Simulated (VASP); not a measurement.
# VSe2 (P-3m1) in VASP: settings compared

Aim: see how the results for VSe2 move with the level of theory and the settings. Levels: PBE+D3(BJ)+U, RPBE+U, PBEsol+D3(BJ). Tasks: density of states, electron localisation function, band structure.

All numbers are computed with VASP 6.6.1; they aren't measurements. Logs are shortened: lines on timing, memory, paths and dates and some standing lists are left out, and cuts for length are marked.

## (1) The crystal as given

The structure is trigonal, space group P-3m1 (No. 164). Conventional cell: a = 3.355 Å, b = 3.355 Å, c = 6.134 Å, α = 90.00°, β = 90.00°, γ = 120.00°. Around Se (site symmetry 3m) lie 3 V at 2.47 Å. V (site symmetry -3m) has 6 Se at 2.47 Å as nearest neighbours.

## (2) Density of states, PBE+D3(BJ)+U, collinear spin, ferromagnetic start

Contents of VSe2.cif:

```cif
data_VSe2
_cell_length_a 3.35500000
_cell_length_b 3.35500000
_cell_length_c 6.13400000
_cell_angle_alpha 90.00000000
_cell_angle_beta 90.00000000
_cell_angle_gamma 120.00000000
_space_group_name_H-M_alt 'P-3m1'
_space_group_name_Hall '-P 3 2"'
_space_group_IT_number 164
loop_
_space_group_symop_operation_xyz
'x,y,z'
'-x,-y,-z'
'-y,x-y,z'
'y,-x+y,-z'
'-x+y,-x,z'
'x-y,x,-z'
'y,x,-z'
'-y,-x,z'
'x-y,-y,-z'
'-x+y,y,z'
'-x,-x+y,-z'
'x,x-y,z'
loop_
_atom_site_label
_atom_site_type_symbol
_atom_site_symmetry_multiplicity
_atom_site_Wyckoff_symbol
_atom_site_fract_x
_atom_site_fract_y
_atom_site_fract_z
_atom_site_occupancy
Se1 Se 2 d 0.6666666667 0.3333333333 0.7500000000 1
V1 V 1 a 0.0000000000 0.0000000000 0.0000000000 1
```

Contents of POSCAR:

```
Se V 
 1.0000000000000000
     3.3550000000000000    0.0000000000000000    0.0000000000000000
    -1.6774999999999993    2.9055152296967917    0.0000000000000000
     0.0000000000000000    0.0000000000000000    6.1340000000000003
 Se  V  
   2   1
Cartesian
  1.6775000001677502  0.9685050764687466  4.6005000000000003
 -0.0000000001677495  1.9370101532280453  1.5335000000000001
  0.0000000000000000  0.0000000000000000  0.0000000000000000
```

Contents of INCAR.step1:

```
SYSTEM = VSe2
  ALGO = Normal
  EDIFF = 1E-7
  ENCUT = 520
  GGA = PE
  ISIF = 2
  ISMEAR = 0
  ISPIN = 2
  IVDW = 12
  LASPH = .True.
  LCHARG = .True.
  LDAU = .True.
  LDAUJ = 0 0
  LDAUL = -1 2
  LDAUPRINT = 1
  LDAUTYPE = 2
  LDAUU = 0 1
  LMAXMIX = 4
  LREAL = .False.
  LWAVE = .False.
  MAGMOM = 0 0 2
  NELM = 100
  PREC = Accurate
  SIGMA = 0.01
```

Contents of KPOINTS.step1:

```
k-points
0
Gamma
  9 9 5
  0 0 0
```

Contents of INCAR.step2:

```
SYSTEM = VSe2
  ALGO = Normal
  EDIFF = 1E-7
  ENCUT = 520
  GGA = PE
  ICHARG = 11
  ISIF = 2
  ISMEAR = -5
  ISPIN = 2
  IVDW = 12
  LASPH = .True.
  LCHARG = .False.
  LDAU = .True.
  LDAUJ = 0 0
  LDAUL = -1 2
  LDAUPRINT = 1
  LDAUTYPE = 2
  LDAUU = 0 1
  LMAXMIX = 4
  LORBIT = 11
  LREAL = .False.
  LWAVE = .False.
  MAGMOM = 0 0 2
  NEDOS = 2001
  NELM = 100
  PREC = Accurate
  SIGMA = 0.01
```

Contents of KPOINTS.step2:

```
k-points
0
Gamma
  14 14 8
  0 0 0
```

Potentials or basis: VASP PAW PBE potentials, release 64 (Se, V_sv).

The run is started by

```
$ ase convert -i cif -o vasp VSe2.cif POSCAR
$ cat potpaw_PBE.64/Se/POTCAR potpaw_PBE.64/V_sv/POTCAR > POTCAR
$ cp INCAR.step1 INCAR
$ cp KPOINTS.step1 KPOINTS
$ mpirun -np 1 vasp_std > vasp.out
$ cp INCAR.step2 INCAR
$ cp KPOINTS.step2 KPOINTS
$ mpirun -np 1 vasp_std > vasp.out
```

OUTCAR:

```text
SYSTEM = VSe2
   EDIFF = 1E-7
   ENCUT = 520
   GGA = PE
   ICHARG = 11
   ISIF = 2
   ISMEAR = -5
   ISPIN = 2
   IVDW = 12
   LASPH = .True.
   LORBIT = 11
   LREAL = .False.
   NELM = 100
   PREC = Accurate
 IVDW          = 12

 ion  position               nearest neighbor table
   1  0.667  0.333  0.750-   3 2.47   3 2.47   3 2.47
   2  0.333  0.667  0.250-   3 2.47   3 2.47   3 2.47
   3  0.000  0.000  0.000-   1 2.47   2 2.47   2 2.47   1 2.47   1 2.47   2 2.47

  LATTYP: Found a hexagonal cell.
 ALAT       =     3.3550000000
 C/A-ratio  =     1.8283159463

  Lattice vectors:

 A1 = (   3.3550000000,   0.0000000000,   0.0000000000)
 A2 = (  -1.6775000000,   2.9055152297,   0.0000000000)
 A3 = (   0.0000000000,   0.0000000000,   6.1340000000)

Analysis of symmetry for initial positions (statically):
=====================================================================
 Subroutine PRICEL returns:
 Original cell was already a primitive cell.

 Routine SETGRP: Setting up the symmetry group for a
 hexagonal supercell.

 Subroutine GETGRP returns: Found 12 space group operations
 (whereof 12 operations were pure point group operations)
 out of a pool of 24 trial point group operations.

The static configuration has the point symmetry D_3d.

Analysis of symmetry for dynamics (positions and initial velocities):
=====================================================================
 Subroutine PRICEL returns:
 Original cell was already a primitive cell.

 Routine SETGRP: Setting up the symmetry group for a
 hexagonal supercell.

 Subroutine GETGRP returns: Found 12 space group operations
 (whereof 12 operations were pure point group operations)
 out of a pool of 24 trial point group operations.

The dynamic configuration has the point symmetry D_3d.

Analysis of structural, dynamic, and magnetic symmetry:
=====================================================================
 Subroutine PRICEL returns:
 Original cell was already a primitive cell.

 Routine SETGRP: Setting up the symmetry group for a
 hexagonal supercell.

[... 175 lines left out ...]
  o =  0.3256  v =  0.0000  0.0000  0.0000  0.0000  0.0000 -0.4626 -0.3087  0.0000  0.8122  0.1759      0.0000  0.0000  0.0000  0.0000  0.0000  0.0000  0.0000  0.0000  0.0000  0.0000
  o =  0.3256  v =  0.0000  0.0000  0.0000  0.0000  0.0000  0.1759 -0.8122  0.0000 -0.3087  0.4626      0.0000  0.0000  0.0000  0.0000  0.0000  0.0000  0.0000  0.0000  0.0000  0.0000
  o =  0.3441  v =  0.2508 -0.3495  0.0000 -0.0976  0.8975  0.0000  0.0000  0.0000  0.0000  0.0000      0.0000  0.0000  0.0000  0.0000  0.0000  0.0000  0.0000  0.0000  0.0000  0.0000
  o =  0.3441  v =  0.8975  0.0976  0.0000 -0.3495 -0.2508  0.0000  0.0000  0.0000  0.0000  0.0000      0.0000  0.0000  0.0000  0.0000  0.0000  0.0000  0.0000  0.0000  0.0000  0.0000
  o =  0.3832  v =  0.0000 -0.0000 -1.0000 -0.0000  0.0000  0.0000  0.0000  0.0000  0.0000  0.0000      0.0000  0.0000  0.0000  0.0000  0.0000  0.0000  0.0000  0.0000  0.0000  0.0000
  o =  0.4606  v = -0.0437  0.9251  0.0000 -0.1121  0.3602  0.0000  0.0000  0.0000  0.0000  0.0000      0.0000  0.0000  0.0000  0.0000  0.0000  0.0000  0.0000  0.0000  0.0000  0.0000
  o =  0.4606  v =  0.3602  0.1121 -0.0000  0.9251  0.0437  0.0000  0.0000  0.0000  0.0000  0.0000      0.0000  0.0000  0.0000  0.0000  0.0000  0.0000  0.0000  0.0000  0.0000  0.0000

 number of electron      24.9999999 magnetization       0.8419627

 Free energy of the ion-electron system (eV)
  ---------------------------------------------------
  ext. energy  EPLUGINS =         0.00000000
  ---------------------------------------------------
  free energy    TOTEN  =       -17.04697629 eV

  energy without entropy =      -17.04697629  energy(sigma->0) =      -17.04697629

 E-fermi :   5.5607     XC(G=0): -10.3685

 val. band max:        5.6697724851   @ k =   0.0000   0.0000   0.5000
 cond. band min:       5.5107148496   @ k =   0.4286   0.0000   0.0000
 fundamental gap:     -0.1590576356
 Fermi energy:         5.5607249678

 spin component 1

 k-point     1 :       0.0000    0.0000    0.0000
  band No.  band energies     occupation
      1     -59.8289      1.00000
      2     -33.6719      1.00000
      3     -33.6719      1.00000
      4     -33.6140      1.00000
      5      -9.1589      1.00000
      6      -7.7084      1.00000
[... 943 lines left out ...]
      6      -6.9890      1.00000
[... 9 lines left out ...]
     16       7.7438      0.00000
     17       8.0034      0.00000

 [... further k-points ...]

------------------------ aborting loop because EDIFF is reached ----------------------------------------

 Edisp (eV)   -1.32239

 E8    (eV) :    -0.5679

  FORCE on cell =-STRESS in cart. coord.  units (eV):
  Direction    XX          YY          ZZ          XY          YZ          ZX
  --------------------------------------------------------------------------------------
  -------------------------------------------------------------------------------------
  Total       0.39919     0.39919     0.91669    -0.00000    -0.00000     0.00000
  in kB      10.69627    10.69627    24.56265    -0.00000    -0.00000     0.00000
  external pressure =       15.32 kB  Pullay stress =        0.00 kB

 VOLUME and BASIS-vectors are now :
 -----------------------------------------------------------------------------
  energy-cutoff  :      520.00
  volume of cell :       59.79
      direct lattice vectors                 reciprocal lattice vectors
     3.355000000  0.000000000  0.000000000     0.298062593  0.172086518  0.000000000
    -1.677500000  2.905515230  0.000000000     0.000000000  0.344173037  0.000000000
     0.000000000  0.000000000  6.134000000     0.000000000  0.000000000  0.163025758

 POSITION                                       TOTAL-FORCE (eV/Angst)
 -----------------------------------------------------------------------------------
      1.67750      0.96851      4.60050         0.000000      0.000000     -0.447167
     -0.00000      1.93701      1.53350         0.000000     -0.000000      0.447167
      0.00000      0.00000      0.00000        -0.000000      0.000000      0.000000
 -----------------------------------------------------------------------------------
    total drift:                               -0.000000      0.000000     -0.000000

  FREE ENERGIE OF THE ION-ELECTRON SYSTEM (eV)
  ---------------------------------------------------
  free  energy   TOTEN  =       -18.3693636514 eV

  energy  without entropy=      -18.3693636514  energy(sigma->0) =      -18.36936365

 total charge

# of ion       s       p       d       tot
------------------------------------------
    1        1.481   2.338   0.051   3.869
    2        1.481   2.338   0.051   3.869
    3        2.248   6.224   3.022  11.493
--------------------------------------------------
tot          5.209  10.900   3.123  19.232

 magnetization (x)

# of ion       s       p       d       tot
------------------------------------------
    1       -0.001  -0.081   0.006  -0.077
    2       -0.001  -0.081   0.006  -0.077
    3        0.014   0.007   0.979   1.000
--------------------------------------------------
tot          0.011  -0.156   0.991   0.846
```

Run time: 7.5 min. Hardware: 1 thread of AMD EPYC 7R43 (Zen 3), shared host; peak memory 0.38 GiB.

Results:

- Net moment: 0.84 μB per cell
- Site moments: Se -0.08; V +1.00 μB
- Valence electrons inside the program's atomic spheres: Se 3.87; V 11.49
- Dispersion energy per atom: -0.441 eV

Levels at points of the mesh, in eV from the Fermi level:
Spin up:
```csv
k point,band 9,band 10,band 11,band 12,band 13,band 14,band 15,band 16,band 17
"(0.00, 0.00, 0.00)",-2.68,-0.77,-0.77,-0.63,-0.41,0.78,0.78,3.09,3.09
"(0.50, 0.00, 0.00)",-3.42,-3.09,-2.82,-1.35,-1.01,0.17,0.64,2.50,3.05
"(0.00, 0.00, 0.50)",-2.65,-2.65,-0.78,-0.78,0.11,0.61,0.61,3.33,3.33
"(0.50, 0.00, 0.50)",-3.43,-2.94,-1.74,-1.35,-1.05,0.17,0.64,2.58,3.23
```
Spin down:
```tsv
k point	band 8	band 9	band 10	band 11	band 12	band 13	band 14	band 15	band 16	band 17
(0.00, 0.00, 0.00)	-2.38	-2.38	-0.46	0.44	0.47	0.47	0.66	0.66	3.29	3.29
(0.50, 0.00, 0.00)	-4.67	-3.16	-3.08	-2.53	-1.41	-0.07	1.38	1.90	2.91	3.45
(0.00, 0.00, 0.50)	-3.18	-2.35	-2.35	0.46	0.46	0.50	0.50	1.15	3.53	3.53
(0.50, 0.00, 0.50)	-5.27	-3.23	-2.68	-1.74	-1.11	-0.36	1.37	1.85	3.01	3.71
```

States per cell in windows of 0.5 eV (zero at the Fermi level; states under -8 eV left out):
```csv
from (eV),up,down,V3_d_up,V3_d_down,Se1_p_down,Se2_p_down,Se1_p_up,Se2_p_up
-8.0,0.00,0.00,0.00,0.00,0.00,0.00,0.00,0.00
-7.5,0.00,0.00,0.00,0.00,0.00,0.00,0.00,0.00
-7.0,0.00,0.00,0.00,0.00,0.00,0.00,0.00,0.00
-6.5,0.02,0.00,0.00,0.00,0.00,0.00,0.00,0.00
-6.0,0.27,0.21,0.03,0.01,0.04,0.04,0.05,0.05
-5.5,0.50,0.47,0.05,0.03,0.09,0.09,0.09,0.09
-5.0,0.79,0.83,0.08,0.06,0.16,0.16,0.14,0.14
-4.5,0.32,0.28,0.05,0.03,0.05,0.05,0.06,0.06
-4.0,0.54,0.46,0.11,0.06,0.09,0.09,0.09,0.09
-3.5,0.82,0.76,0.22,0.14,0.15,0.15,0.14,0.14
-3.0,1.08,0.88,0.36,0.22,0.17,0.17,0.19,0.19
-2.5,0.61,0.91,0.14,0.22,0.18,0.18,0.12,0.12
-2.0,0.58,0.55,0.14,0.07,0.13,0.13,0.11,0.11
-1.5,0.42,0.41,0.16,0.06,0.10,0.10,0.06,0.06
-1.0,0.56,0.18,0.35,0.04,0.04,0.04,0.04,0.04
-0.5,0.46,0.15,0.29,0.07,0.02,0.02,0.03,0.03
0.0,0.95,0.43,0.71,0.28,0.02,0.02,0.05,0.05
0.5,1.10,0.48,0.67,0.32,0.03,0.03,0.12,0.12
1.0,0.00,1.13,0.00,0.81,0.07,0.07,0.00,0.00
1.5,0.36,0.94,0.21,0.75,0.04,0.04,0.03,0.03
2.0,0.59,0.45,0.31,0.29,0.03,0.03,0.06,0.06
2.5,0.89,0.70,0.46,0.40,0.07,0.07,0.12,0.12
3.0,0.16,0.80,0.08,0.45,0.09,0.09,0.02,0.02
3.5,0.00,0.05,0.00,0.03,0.00,0.00,0.00,0.00
4.0,0.00,0.00,0.00,0.00,0.00,0.00,0.00,0.00
4.5,0.00,0.00,0.00,0.00,0.00,0.00,0.00,0.00
5.0,0.00,0.00,0.00,0.00,0.00,0.00,0.00,0.00
5.5,0.00,0.00,0.00,0.00,0.00,0.00,0.00,0.00
6.0,0.00,0.00,0.00,0.00,0.00,0.00,0.00,0.00
6.5,0.00,0.00,0.00,0.00,0.00,0.00,0.00,0.00
```

Eigenvalues of the final occupation matrices:
```
    site  spin  trace               eigenvalues
site 3 d     1   1.99  0.34 0.34 0.38 0.46 0.46
site 3 d     2   1.06  0.12 0.14 0.14 0.33 0.33
```

Caveat: tetrahedron occupations give inexact forces and stress in metals.

## (3) Electron localisation function, RPBE+U, collinear spin, ferromagnetic start

Contents of INCAR:

```
PREC = Accurate
ENCUT = 500
EDIFF = 1E-6
ISMEAR = 0
SIGMA = 0.05
LREAL = Auto
LASPH = True
NELM = 120
ALGO = Normal
ISIF = 2
LWAVE = False
LCHARG = True
ISPIN = 2
MAGMOM = 0 0 2
LORBIT = 11
LMAXMIX = 4
LDAU = True
LDAUTYPE = 2
LDAUL = -1 2
LDAUU = 0 3.5
LDAUJ = 0 0
LDAUPRINT = 1
GGA = RP
LELF = True
```

Contents of KPOINTS:

```
Automatic mesh
0
Gamma
  9 9 5
```

Contents of POSCAR:

```
VSe2
1.0
    3.3550000000      0.0000000000      0.0000000000
   -1.6775000000      2.9055152297      0.0000000000
    0.0000000000      0.0000000000      6.1340000000
Se V
2 1
Cartesian
    1.6775000002      0.9685050765      4.6005000000
   -0.0000000002      1.9370101532      1.5335000000
    0.0000000000      0.0000000000      0.0000000000
```

Potentials or basis: VASP PAW PBE potentials, release 64 (Se, V).

The run is started by

```
$ cat potpaw_PBE.64/Se/POTCAR potpaw_PBE.64/V/POTCAR > POTCAR
$ mpirun -np 1 vasp_std > vasp.out
```

Run time: 4.2 min. Hardware: 1 thread of AMD EPYC 7R43 (Zen 3), shared host; peak memory 0.18 GiB.

Results (log left out):

- Free energy: -13.2945 eV
- Pressure: 11.4 GPa
- Largest force: 0.671 eV/Å
- Band gap on the k mesh: none (metal or under the smearing width)
- Net moment: 1.11 μB per cell
- Site moments: Se -0.17; V +1.51 μB
- Valence electrons inside the program's atomic spheres: Se 3.89; V 4.57

Forces on the atoms (eV/Å):
```
Se   0.000  0.000 -0.671
Se   0.000  0.000  0.671
V    0.000  0.000  0.000
```

Stress tensor (GPa, compression positive):
```
12.13  0.00  0.00
 0.00 12.13  0.00
 0.00  0.00 10.00
```

Levels at points of the mesh, in eV from the Fermi level:
Spin up:
```tsv
k point	band 7	band 8	band 9	band 10	band 11	band 12
(0.00, 0.00, 0.00)	-0.58	-0.58	-0.36	0.86	0.86	2.94
```
Spin down:
```
           k point  band 4  band 5  band 6  band 7  band 8  band 9  band 10  band 11  band 12  band 13
(0.00, 0.00, 0.00)   -2.23   -2.23   -0.51    0.60    0.60    1.32     1.32     1.86     3.37     3.37
```

Eigenvalues of the final occupation matrices:
```tsv
site	spin	trace	eigenvalues
site 3 d	1	2.46	0.31 0.31 0.49 0.49 0.86
site 3 d	2	0.98	0.06 0.10 0.10 0.36 0.36
```

Caveat: the PAW data sets were made with another functional, which shifts forces and pressure a little; this functional lacks dispersion, which binds the layers, so the pressure and a relaxed spacing across them are unreliable.

## (4) Band structure, PBEsol+D3(BJ), collinear spin, ferromagnetic start

Contents of run.py:

```python
from ase import Atoms
from ase.calculators.vasp import Vasp
from ase.dft.bandgap import bandgap

atoms = Atoms(
    ['Se', 'Se', 'V'],
    cell=[[3.355, 0.0, 0.0], [-1.6775, 2.9055152297, 0.0], [0.0, 0.0, 6.134]],
    scaled_positions=[[0.6666666667, 0.3333333333, 0.75], [0.3333333333, 0.6666666667, 0.25], [0.0, 0.0, 0.0]],
    pbc=True,
)
atoms.set_initial_magnetic_moments([0.0, 0.0, 2.0])
calc = Vasp(
    directory='calc',
    xc='pbesol',
    pp='PBE',
    setups='recommended',
    prec='Accurate',
    encut=520,
    ediff=1e-07,
    ismear=0,
    sigma=0.1,
    lreal=False,
    lasph=True,
    nelm=100,
    algo='Fast',
    isif=2,
    lwave=False,
    lcharg=True,
    ispin=2,
    lorbit=11,
    nupdown=2,
    lmaxmix=4,
    ivdw=12,
    kpts=[9, 9, 5],
    gamma=True,
    nbands=24,
)
atoms.calc = calc

print('energy (eV):', atoms.get_potential_energy())
print('free energy (eV):', atoms.get_potential_energy(force_consistent=True))
efermi = calc.get_fermi_level()
print('Fermi level (eV):', efermi)
path = atoms.cell.bandpath(npoints=40, eps=1e-4)
print('path:', path.path)
calc.set(kpts=path.kpts, reciprocal=True, icharg=11, isym=0, lcharg=False)
calc.calculate(atoms)
print('gap on the path (eV):', bandgap(calc, efermi=efermi)[0])
print('direct gap on the path (eV):', bandgap(calc, efermi=efermi, direct=True)[0])
```

Potentials or basis: VASP PAW PBE potentials, release 64 (Se, V_sv).

The run is started by

```
$ python run.py
```

It took 5.1 min on 1 thread of Intel Xeon Platinum 8488C (Sapphire Rapids), shared host; peak memory 0.26 GiB.

The run converged. Its results:

```yaml
Net_moment: 2.00 μB per cell
Dispersion_energy_per_atom: -0.395 eV
```

Caveat: the log is that of the step along the path at fixed density, whose energy, stress, charges and moments have no meaning; the PAW data sets were made with another functional, which shifts forces and pressure a little; the total moment is fixed, so each spin has its own Fermi level.

## (5) For comparison

An earlier run on the cell as given: functional PBE; potentials or basis VASP PAW PBE potentials, release 64 (Se, V_sv); cutoff 520 eV; k mesh 9 × 9 × 5; occupations fermi-dirac, width 0.05 eV; collinear spin, ferromagnetic start; starting moments [0.0, 0.0, 2.0] μB.

* Pressure: 3.1 GPa
* Largest force: 0.384 eV/Å
* Band gap on the k mesh: none (metal or under the smearing width)
* Net moment: 0.69 μB per cell
* Site moments: Se -0.04; V +0.71 μB
* Valence electrons inside the program's atomic spheres: Se 3.86; V 11.51

## (6) The runs side by side

```csv
task,level,potentials or basis,U,fixed moment (μB),cutoff (eV),smearing,k mesh for the DOS,occupations for the DOS,other keys,gap on the mesh (eV),pressure (GPa),moment (μB),largest force (eV/Å)
density of states,PBE+D3(BJ)+U,"VASP PAW PBE potentials, release 64 (Se, V_sv)",V d U = 1 eV,-,520,gaussian 0.01 eV,14 × 14 × 8,tetrahedron,-,-,-,0.84,-
electron localisation function,RPBE+U,"VASP PAW PBE potentials, release 64 (Se, V)",V d U = 3.5 eV,-,500,gaussian 0.05 eV,-,-,LREAL = Auto,none,11.4,1.11,0.67
band structure,PBEsol+D3(BJ),"VASP PAW PBE potentials, release 64 (Se, V_sv)",-,2,520,gaussian 0.1 eV,-,-,-,-,-,2.00,-
single point,PBE,"VASP PAW PBE potentials, release 64 (Se, V_sv)",-,-,520,fermi-dirac 0.05 eV,-,-,-,none,3.1,0.69,0.38
```

Alike in all rows: spin collinear, ferromagnetic start; cell as given; k mesh 9 × 9 × 5.

Caveats: the PAW data sets were made with another functional, which shifts forces and pressure a little (some runs); this functional lacks dispersion, which binds the layers, so the pressure and a relaxed spacing across them are unreliable (some runs); tetrahedron occupations give inexact forces and stress in metals (some runs); the total moment is fixed, so each spin has its own Fermi level (some runs).

Total energies depend on the potentials used, so only differences within one code and one set of settings carry meaning.
